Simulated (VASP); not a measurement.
# SrMg (P4/mmm) in VASP: a series of runs, part 2 of 2

VASP 6.6.1. The steps go on from the part before.

## 4. Single point, r2SCAN (strain +0.1312 x Voigt [0, 1, 0, 0, 0, 0])

File POSCAR:

```
SrMg
1.0
    3.9000000000      0.0000000000      0.0000000000
    0.0000000000      4.4116800000      0.0000000000
    0.0000000000      0.0000000000      3.9000000000
Sr Mg
1 1
Direct
    0.5000000000      0.5000000000      0.5000000000
    0.0000000000      0.0000000000      0.0000000000
```

File INCAR.step1:

```
PREC = Accurate
ENCUT = 520
ISMEAR = 0
SIGMA = 0.15
LREAL = F
LASPH = T
NELM = 80
NBANDS = 13
GGA = PE
ALGO = Normal
EDIFF = 1E-4
LWAVE = T
LCHARG = F
```

File INCAR.step2:

```
PREC = Accurate
ENCUT = 520
EDIFF = 1E-6
ISMEAR = 0
SIGMA = 0.15
LREAL = F
LASPH = T
NELM = 80
ALGO = Normal
ISIF = 2
LWAVE = F
LCHARG = F
METAGGA = R2SCAN
LMIXTAU = T
NBANDS = 13
ISTART = 1
```

File KPOINTS:

```
Automatic mesh
0
Gamma
  12 12 12
```

Potentials or basis: VASP PAW PBE potentials, release 64 (Sr_sv, Mg).

Run with:

```console
$ cat potpaw_PBE.64/Sr_sv/POTCAR potpaw_PBE.64/Mg/POTCAR > POTCAR
$ cp INCAR.step1 INCAR
$ mpirun -np 1 vasp_std > vasp.out
$ cp INCAR.step2 INCAR
$ mpirun -np 1 vasp_std > vasp.out
```

OUTCAR:

```text
PREC = Accurate
   ENCUT = 520
   EDIFF = 1E-6
   ISMEAR = 0
   LREAL = F
   LASPH = T
   NELM = 80
   ISIF = 2
   METAGGA = R2SCAN
   ISTART = 1

 ion  position               nearest neighbor table
   1  0.500  0.500  0.500-   2 3.53   2 3.53   2 3.53   2 3.53   2 3.53   2 3.53   2 3.53   2 3.53

   2  0.000  0.000  0.000-   1 3.53   1 3.53   1 3.53   1 3.53   1 3.53   1 3.53   1 3.53   1 3.53

  LATTYP: Found a simple tetragonal cell.
 ALAT       =     3.9000000000
 C/A-ratio  =     1.1312000000

  Lattice vectors:

 A1 = (  -3.9000000000,   0.0000000000,   0.0000000000)
 A2 = (   0.0000000000,   0.0000000000,   3.9000000000)
 A3 = (   0.0000000000,   4.4116800000,   0.0000000000)

Analysis of symmetry for initial positions (statically):
=====================================================================
 Subroutine PRICEL returns:
 Original cell was already a primitive cell.

 Routine SETGRP: Setting up the symmetry group for a
 simple tetragonal supercell.

 Subroutine GETGRP returns: Found 16 space group operations
 (whereof 16 operations were pure point group operations)
[... 169 lines left out ...]
 fundamental gap:      0.0192214156
 Fermi energy:         2.2127589403

 k-point     1 :       0.0000    0.0000    0.0000
  band No.  band energies     occupation
      1     -34.9669      2.00000
      2     -16.3320      2.00000
      3     -16.2766      2.00000
      4     -16.2766      2.00000
      5      -3.0033      2.00000
      6       2.9263      0.00000
      7       3.4034      0.00000
      8       5.1164      0.00000
      9       7.2141      0.00000
     10       7.2141      0.00000
     11       7.2617      0.00000
     12       7.2617      0.00000
     13       7.9762      0.00000
[... 354 lines left out ...]
  band No.  band energies     occupation
      1     -34.9609      2.00000
      2     -16.3735      2.00000
      3     -16.3427      2.00000
      4     -16.2665      2.00000
      5      -2.0851      2.00000
      6       1.7581      1.99998
      7       3.3672      0.00000
      8       4.7622      0.00000
      9       5.9310      0.00000
     10       6.8000      0.00000
     11       7.1354      0.00000
     12       8.2815      0.00000
     13       9.9148      0.00000

 [... further k-points ...]
[... 5 lines left out ...]
  --------------------------------------------------------------------------------------
  -------------------------------------------------------------------------------------
  Total        1.1491916      0.6177005      1.1491916      0.0000000     -0.0000000      0.0000000
  in kB       27.4390959     14.7487543     27.4390959      0.0000000     -0.0000000      0.0000000
  external PRESSURE =      23.2089820 kB  Pullay stress =       0.0000000 kB

 VOLUME and BASIS-vectors are now :
 -----------------------------------------------------------------------------
  energy-cutoff  :      520.00
  volume of cell :       67.10
      direct lattice vectors                 reciprocal lattice vectors
     3.900000000  0.000000000  0.000000000     0.256410256  0.000000000  0.000000000
     0.000000000  4.411680000  0.000000000     0.000000000  0.226671019  0.000000000
     0.000000000  0.000000000  3.900000000     0.000000000  0.000000000  0.256410256

 POSITION                                       TOTAL-FORCE (eV/Angst)
 -----------------------------------------------------------------------------------
      1.95000      2.20584      1.95000         0.000000      0.000000      0.000000
      0.00000      0.00000      0.00000         0.000000      0.000000      0.000000
 -----------------------------------------------------------------------------------
    total drift:                                0.000000      0.000000      0.000000

  FREE ENERGIE OF THE ION-ELECTRON SYSTEM (eV)
  ---------------------------------------------------
  free  energy   TOTEN  =       -19.2878617441 eV

  energy  without entropy=      -19.2718623330  energy(sigma->0) =      -19.27986204
```

OUTCAR.step1:

```text
PREC = Accurate
   ENCUT = 520
   ISMEAR = 0
   LREAL = F
   LASPH = T
[... 607 lines left out ...]
 -----------------------------------------------------------------------------------
      1.95000      2.20584      1.95000         0.000000      0.000000      0.000000
      0.00000      0.00000      0.00000         0.000000      0.000000      0.000000
 -----------------------------------------------------------------------------------
    total drift:                                0.000000      0.000000      0.000000

  FREE ENERGIE OF THE ION-ELECTRON SYSTEM (eV)
  ---------------------------------------------------
  free  energy   TOTEN  =        -3.2045209601 eV

  energy  without entropy=       -3.1875706809  energy(sigma->0) =       -3.19604582
```

It took 3.6 min on 1 thread of Intel Xeon 6975P-C (Granite Rapids), shared host; peak memory 0.33 GiB.

What came out:

| Property | Result |
| --- | --- |
| Free energy | -19.2879 eV |
| Pressure | 2.3 GPa |
| Band gap on the k mesh | zero (bands 6 and 7 overlap by 1.45 eV) |

Caveat: the cell differs from its parent crystal (strain +0.1312 x Voigt [0, 1, 0, 0, 0, 0]); the PAW data sets were made with another functional, which shifts forces and pressure a little.

## 5. Single point, r2SCAN (strain +0.1500 x Voigt [0, 1, 0, 0, 0, 0])

Changes to POSCAR since step 4:

```diff
@@ -3,3 +3,3 @@
     3.9000000000      0.0000000000      0.0000000000
-    0.0000000000      4.4116800000      0.0000000000
+    0.0000000000      4.4850000000      0.0000000000
     0.0000000000      0.0000000000      3.9000000000
```

File INCAR.step1:

```
PREC = Accurate
ENCUT = 520
ISMEAR = 0
SIGMA = 0.15
LREAL = False
LASPH = True
NELM = 80
NBANDS = 13
GGA = PE
ALGO = Normal
EDIFF = 1E-4
LWAVE = True
LCHARG = False
```

File INCAR.step2:

```
PREC = Accurate
ENCUT = 520
EDIFF = 1E-6
ISMEAR = 0
SIGMA = 0.15
LREAL = False
LASPH = True
NELM = 80
ALGO = Normal
ISIF = 2
LWAVE = False
LCHARG = True
METAGGA = R2SCAN
LMIXTAU = True
LELF = True
LVHAR = True
NBANDS = 13
ISTART = 1
```

File KPOINTS:

```
regular mesh
0
Gamma
  12 12 12
```

Run with:

```console
$ cat potpaw_PBE.64/Sr_sv/POTCAR potpaw_PBE.64/Mg/POTCAR > POTCAR
$ cp INCAR.step1 INCAR
$ mpirun -np 1 vasp_std > vasp.out
$ cp INCAR.step2 INCAR
$ mpirun -np 1 vasp_std > vasp.out
```

It took 3.7 min on 1 thread of Intel Xeon 6975P-C (Granite Rapids), shared host; peak memory 0.33 GiB.

Results (log left out):

```yaml
Free_energy: -19.2962 eV
Pressure: 1.9 GPa
Band_gap_on_the_k_mesh: zero (bands 6 and 7 overlap by 1.41 eV)
```

Stress tensor (GPa, compression positive):
```
2.33 0.00 0.00
0.00 0.90 0.00
0.00 0.00 2.33
```

Levels at points of the mesh, in eV from the Fermi level:
| k point | band 2 | band 3 | band 4 | band 5 | band 6 | band 7 | band 8 | band 9 | band 10 | band 11 |
| --- | --- | --- | --- | --- | --- | --- | --- | --- | --- | --- |
| (0.00, 0.00, 0.00) | -18.59 | -18.53 | -18.53 | -5.18 | 0.68 | 1.22 | 2.70 | 4.99 | 4.99 | 5.04 |
| (0.50, 0.00, 0.00) | -18.80 | -18.56 | -18.50 | -2.56 | -2.21 | 1.46 | 2.08 | 3.14 | 5.06 | 5.51 |
| (0.00, 0.50, 0.00) | -18.67 | -18.52 | -18.52 | -3.32 | -2.60 | 1.85 | 3.13 | 3.13 | 5.07 | 5.68 |
| (0.50, 0.50, 0.00) | -18.79 | -18.63 | -18.49 | -2.39 | -0.36 | 0.02 | 0.50 | 3.69 | 4.19 | 5.50 |
| (0.50, 0.00, 0.50) | -18.76 | -18.76 | -18.53 | -1.91 | 0.30 | 0.30 | 0.93 | 2.73 | 2.73 | 5.46 |
| (0.50, 0.50, 0.50) | -18.75 | -18.75 | -18.59 | -0.73 | -0.53 | -0.53 | 1.12 | 3.36 | 3.77 | 3.77 |

Caveat: the cell differs from its parent crystal (strain +0.1500 x Voigt [0, 1, 0, 0, 0, 0]); the PAW data sets were made with another functional, which shifts forces and pressure a little.

## 6. Overview

```tsv
cell	gap on the mesh (eV)	pressure (GPa)
a = 3.900, b = 4.192 Å, 2 atoms	none	3.9
a = 3.900, b = 4.339 Å, 2 atoms	none	2.8
a = 3.900, b = 4.412 Å, 2 atoms	none	2.3
a = 3.900, b = 4.485 Å, 2 atoms	none	1.9
```

Alike in all rows: task single point; level r2SCAN; potentials or basis VASP PAW PBE potentials, release 64 (Sr_sv, Mg); no spin polarisation; k mesh 12 × 12 × 12; cutoff (eV) 520; smearing gaussian 0.15 eV.

Caveats: the PAW data sets were made with another functional, which shifts forces and pressure a little; the cell stands under pressure (at least some runs).

Total energies depend on the potentials used, so only differences within one code and one set of settings carry meaning.

The gap in the log of VASP goes by the Fermi energy; the results here count the filled bands.